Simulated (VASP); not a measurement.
# In2Ni6C (P4/mmm) in VASP: single point with r2SCAN

Aim: the single point of In2Ni6C with r2SCAN.

Everything below comes from runs of VASP 6.6.1. Logs are shortened: lines on timing, memory, paths and dates and some standing lists are left out, and cuts for length are marked.

## 1. The cell of the first run

Symmetry: P4/mmm, No. 123, tetragonal system. Conventional cell: a = 3.837 Å, b = 3.837 Å, c = 7.506 Å, α = 90.00°, β = 90.00°, γ = 90.00°. In (site symmetry 4mm) has 12 Ni at 2.63 to 2.74 Å and 4 C at 3.35 Å and 1 In at 3.59 Å within 3.6 Å. Ni (site symmetry 4mm) has 1 C at 1.90 Å within 2.5 Å. Within 2.5 Å of Ni (site symmetry mmm) lie 2 C at 1.92 Å. Within 3.5 Å of Ni (site symmetry mmm) lie 4 In at 2.63 Å and 8 Ni at 2.67 to 2.71 Å. Within 2.5 Å of C (site symmetry 4/mmm) lie 6 Ni at 1.90 to 1.92 Å.

## 2. Single point, r2SCAN, collinear spin, ferromagnetic start

POSCAR

```
In2Ni6C
1.0
    3.8367890000      0.0000000000      0.0000000000
    0.0000000000      3.8367890000      0.0000000000
    0.0000000000      0.0000000000      7.5057690000
In Ni C
2 6 1
Direct
    0.0000000000      0.0000000000      0.7388190000
    0.0000000000      0.0000000000      0.2611810000
    0.5000000000      0.5000000000      0.7467210000
    0.5000000000      0.5000000000      0.2532790000
    0.5000000000      0.0000000000      0.0000000000
    0.5000000000      0.0000000000      0.5000000000
    0.0000000000      0.5000000000      0.0000000000
    0.0000000000      0.5000000000      0.5000000000
    0.5000000000      0.5000000000      0.0000000000
```

INCAR.step1

```
PREC = Accurate ; ENCUT = 520
ISMEAR = 0 ; SIGMA = 0.1
LREAL = False ; LASPH = True
NELM = 150 ; ISPIN = 2
MAGMOM = 0 0 2 2 2 2 2 2 0 ; LMAXMIX = 4
NBANDS = 59 ; GGA = PE
ALGO = Normal ; EDIFF = 1E-4
LWAVE = True ; LCHARG = False
KPAR = 4
```

INCAR.step2

```
PREC = Accurate ; ENCUT = 520
EDIFF = 1E-6 ; ISMEAR = 0
SIGMA = 0.1 ; LREAL = False
LASPH = True ; NELM = 150
ALGO = Normal ; ISIF = 2
LWAVE = False ; LCHARG = False
ISPIN = 2 ; MAGMOM = 0 0 2 2 2 2 2 2 0
LORBIT = 11 ; LMAXMIX = 4
METAGGA = R2SCAN ; LMIXTAU = True
NBANDS = 59 ; ISTART = 1
KPAR = 4
```

KPOINTS

```
Automatic mesh
0
Gamma
  6 6 4
```

Potentials or basis: VASP PAW PBE potentials, release 64 (In_d, Ni, C).

Command:

```
cat potpaw_PBE.64/In_d/POTCAR potpaw_PBE.64/Ni/POTCAR potpaw_PBE.64/C/POTCAR > POTCAR
cp INCAR.step1 INCAR
mpirun -np 4 vasp_std > vasp.out
cp INCAR.step2 INCAR
mpirun -np 4 vasp_std > vasp.out
```

OUTCAR:

```text
PREC = Accurate
   ENCUT = 520
   EDIFF = 1E-6
   ISMEAR = 0
   LREAL = False
   LASPH = True
   NELM = 150
   ISIF = 2
   ISPIN = 2
   LORBIT = 11
   METAGGA = R2SCAN
   ISTART = 1

 ion  position               nearest neighbor table
   1  0.000  0.000  0.739-   6 2.63   8 2.63   8 2.63   6 2.63   3 2.71   3 2.71   3 2.71   3 2.71
                             7 2.74   5 2.74   7 2.74   5 2.74   2 3.59   2 3.92
   2  0.000  0.000  0.261-   6 2.63   8 2.63   8 2.63   6 2.63   4 2.71   4 2.71   4 2.71   4 2.71
                             7 2.74   5 2.74   7 2.74   5 2.74   1 3.59   1 3.92
   3  0.500  0.500  0.747-   9 1.90   8 2.67   6 2.67   6 2.67   8 2.67   5 2.70   5 2.70   7 2.70
                             7 2.70   1 2.71   1 2.71   1 2.71   1 2.71
   4  0.500  0.500  0.253-   9 1.90   8 2.67   6 2.67   6 2.67   8 2.67   5 2.70   5 2.70   7 2.70
                             7 2.70   2 2.71   2 2.71   2 2.71   2 2.71
   5  0.500  0.000  0.000-   9 1.92   9 1.92   3 2.70   3 2.70   4 2.70   4 2.70   7 2.71   7 2.71
                             7 2.71   7 2.71   1 2.74   2 2.74   1 2.74   2 2.74
   6  0.500  0.000  0.500-   1 2.63   2 2.63   1 2.63   2 2.63   3 2.67   4 2.67   3 2.67   4 2.67
                             8 2.71   8 2.71   8 2.71   8 2.71
   7  0.000  0.500  0.000-   9 1.92   9 1.92   3 2.70   3 2.70   4 2.70   4 2.70   5 2.71   5 2.71
                             5 2.71   5 2.71   1 2.74   2 2.74   1 2.74   2 2.74
   8  0.000  0.500  0.500-   1 2.63   2 2.63   1 2.63   2 2.63   3 2.67   4 2.67   3 2.67   4 2.67
                             6 2.71   6 2.71   6 2.71   6 2.71
   9  0.500  0.500  0.000-   3 1.90   4 1.90   5 1.92   7 1.92   5 1.92   7 1.92

  LATTYP: Found a simple tetragonal cell.
 ALAT       =     3.8367890000
 C/A-ratio  =     1.9562631669

  Lattice vectors:

 A1 = (   3.8367890000,   0.0000000000,   0.0000000000)
 A2 = (   0.0000000000,   3.8367890000,   0.0000000000)
 A3 = (   0.0000000000,   0.0000000000,   7.5057690000)

Analysis of symmetry for initial positions (statically):
=====================================================================
 Subroutine PRICEL returns:
 Original cell was already a primitive cell.

 Routine SETGRP: Setting up the symmetry group for a
 simple tetragonal supercell.

 Subroutine GETGRP returns: Found 16 space group operations
 (whereof 16 operations were pure point group operations)
 out of a pool of 16 trial point group operations.

The static configuration has the point symmetry D_4h.

Analysis of symmetry for dynamics (positions and initial velocities):
=====================================================================
 Subroutine PRICEL returns:
 Original cell was already a primitive cell.

 Routine SETGRP: Setting up the symmetry group for a
 simple tetragonal supercell.

 Subroutine GETGRP returns: Found 16 space group operations
 (whereof 16 operations were pure point group operations)
 out of a pool of 16 trial point group operations.

The dynamic configuration has the point symmetry D_4h.
[... 188 lines left out ...]
  band No.  band energies     occupation
      1      -5.3143      1.00000
      2      -5.2968      1.00000
      3      -5.2610      1.00000
      4      -5.2129      1.00000
      5      -5.2129      1.00000
      6      -5.1898      1.00000
[... 1429 lines left out ...]
     56      16.8192      0.00000
     57      18.6518      0.00000

 [... further k-points ...]

 spin component 2

 k-point     1 :       0.0000    0.0000    0.0000
  band No.  band energies     occupation
      1      -5.3143      1.00000
      2      -5.2968      1.00000
      3      -5.2610      1.00000
      4      -5.2129      1.00000
      5      -5.2129      1.00000
      6      -5.1898      1.00000
[... 1429 lines left out ...]
     56      16.8192      0.00000
     57      18.6517      0.00000

 [... further k-points ...]

 [bands above 57 left out]

------------------------ aborting loop because EDIFF is reached ----------------------------------------

  FORCE on cell =-STRESS in cart. coord.  units (eV):
  Direction    XX          YY          ZZ          XY          YZ          ZX
  --------------------------------------------------------------------------------------
  -------------------------------------------------------------------------------------
  Total       -2.8223940     -2.8223940     -3.3571161      0.0000000      0.0000000      0.0000000
  in kB      -40.9258018    -40.9258018    -48.6794786      0.0000000      0.0000000      0.0000000
  external PRESSURE =     -43.5103607 kB  Pullay stress =       0.0000000 kB

 VOLUME and BASIS-vectors are now :
 -----------------------------------------------------------------------------
  energy-cutoff  :      520.00
  volume of cell :      110.49
      direct lattice vectors                 reciprocal lattice vectors
     3.836789000  0.000000000  0.000000000     0.260634609  0.000000000  0.000000000
     0.000000000  3.836789000  0.000000000     0.000000000  0.260634609  0.000000000
     0.000000000  0.000000000  7.505769000     0.000000000  0.000000000  0.133230852

 POSITION                                       TOTAL-FORCE (eV/Angst)
 -----------------------------------------------------------------------------------
      0.00000      0.00000      5.54540         0.000000      0.000000     -0.080226
      0.00000      0.00000      1.96036         0.000000      0.000000      0.080226
      1.91839      1.91839      5.60472        -0.000000      0.000000      0.074342
      1.91839      1.91839      1.90105         0.000000     -0.000000     -0.074342
      1.91839      0.00000      0.00000         0.000000      0.000000      0.000000
      1.91839      0.00000      3.75288         0.000000      0.000000      0.000000
      0.00000      1.91839      0.00000         0.000000      0.000000      0.000000
      0.00000      1.91839      3.75288         0.000000      0.000000      0.000000
      1.91839      1.91839      0.00000         0.000000      0.000000      0.000000
 -----------------------------------------------------------------------------------
    total drift:                                0.000000      0.000000      0.000000

  FREE ENERGIE OF THE ION-ELECTRON SYSTEM (eV)
  ---------------------------------------------------
  free  energy   TOTEN  =      -127.3287412784 eV

  energy  without entropy=     -127.2895424401  energy(sigma->0) =     -127.30914186

 total charge

# of ion       s       p       d       tot
------------------------------------------
    1        0.842   0.868   9.917  11.627
    2        0.842   0.868   9.917  11.627
    3        0.445   0.500   8.441   9.387
    4        0.445   0.500   8.441   9.387
    5        0.445   0.584   8.497   9.527
    6        0.429   0.418   8.420   9.267
    7        0.445   0.584   8.497   9.527
    8        0.429   0.418   8.420   9.267
    9        0.895   1.498   0.000   2.393
--------------------------------------------------
tot          5.216   6.239  70.551  82.007

 magnetization (x)

# of ion       s       p       d       tot
------------------------------------------
    1        0.000   0.000   0.000   0.000
    2        0.000   0.000   0.000   0.000
    3        0.000   0.000   0.000   0.000
    4        0.000   0.000   0.000   0.000
    5        0.000   0.000  -0.000  -0.000
    6        0.000   0.000  -0.000  -0.000
    7        0.000   0.000  -0.000  -0.000
    8        0.000   0.000  -0.000  -0.000
    9       -0.000  -0.000   0.000  -0.000
--------------------------------------------------
tot          0.000   0.000  -0.000  -0.000
```

OUTCAR.step1:

```text
PREC = Accurate
   ENCUT = 520
   ISMEAR = 0
   LREAL = False
   LASPH = True
[... 3162 lines left out ...]
      1.91839      0.00000      3.75288         0.000000      0.000000      0.000000
      0.00000      1.91839      0.00000         0.000000      0.000000      0.000000
      0.00000      1.91839      3.75288         0.000000      0.000000      0.000000
      1.91839      1.91839      0.00000         0.000000      0.000000      0.000000
 -----------------------------------------------------------------------------------
    total drift:                                0.000000      0.000000      0.000000

  FREE ENERGIE OF THE ION-ELECTRON SYSTEM (eV)
  ---------------------------------------------------
  free  energy   TOTEN  =       -47.7640418963 eV

  energy  without entropy=      -47.7231276582  energy(sigma->0) =      -47.74358478
```

Run time: 14 min. Hardware: 4 MPI ranks of Intel Xeon Platinum 8259CL at 2.50GHz (Skylake/Cascade Lake), shared host; peak memory 0.46 GiB.

Results:

```yaml
Free_energy: -127.3287 eV
Pressure: -4.4 GPa
Largest_force: 0.080 eV/Å
Band_gap_on_the_k_mesh: zero (filled and empty bands overlap)
Net_moment: 0.00 μB per cell
Valence_electrons_inside_the_program's_atomic_spheres: In 11.63; Ni 9.39, 9.53, 9.27 (each value once); C 2.39
```

Forces in eV/Å, atoms in the order of the input:
```
In   0.000  0.000 -0.080
In   0.000  0.000  0.080
Ni   0.000  0.000  0.074
Ni   0.000  0.000 -0.074
Ni   0.000  0.000  0.000
Ni   0.000  0.000  0.000
Ni   0.000  0.000  0.000
Ni   0.000  0.000  0.000
C    0.000  0.000  0.000
```

Caveat: the cell stands under tension; the moments typed at the start vanished in this run; the PAW data sets were made with another functional, which shifts forces and pressure a little; spin-orbit coupling is left out, which moves the levels of the heavy elements.
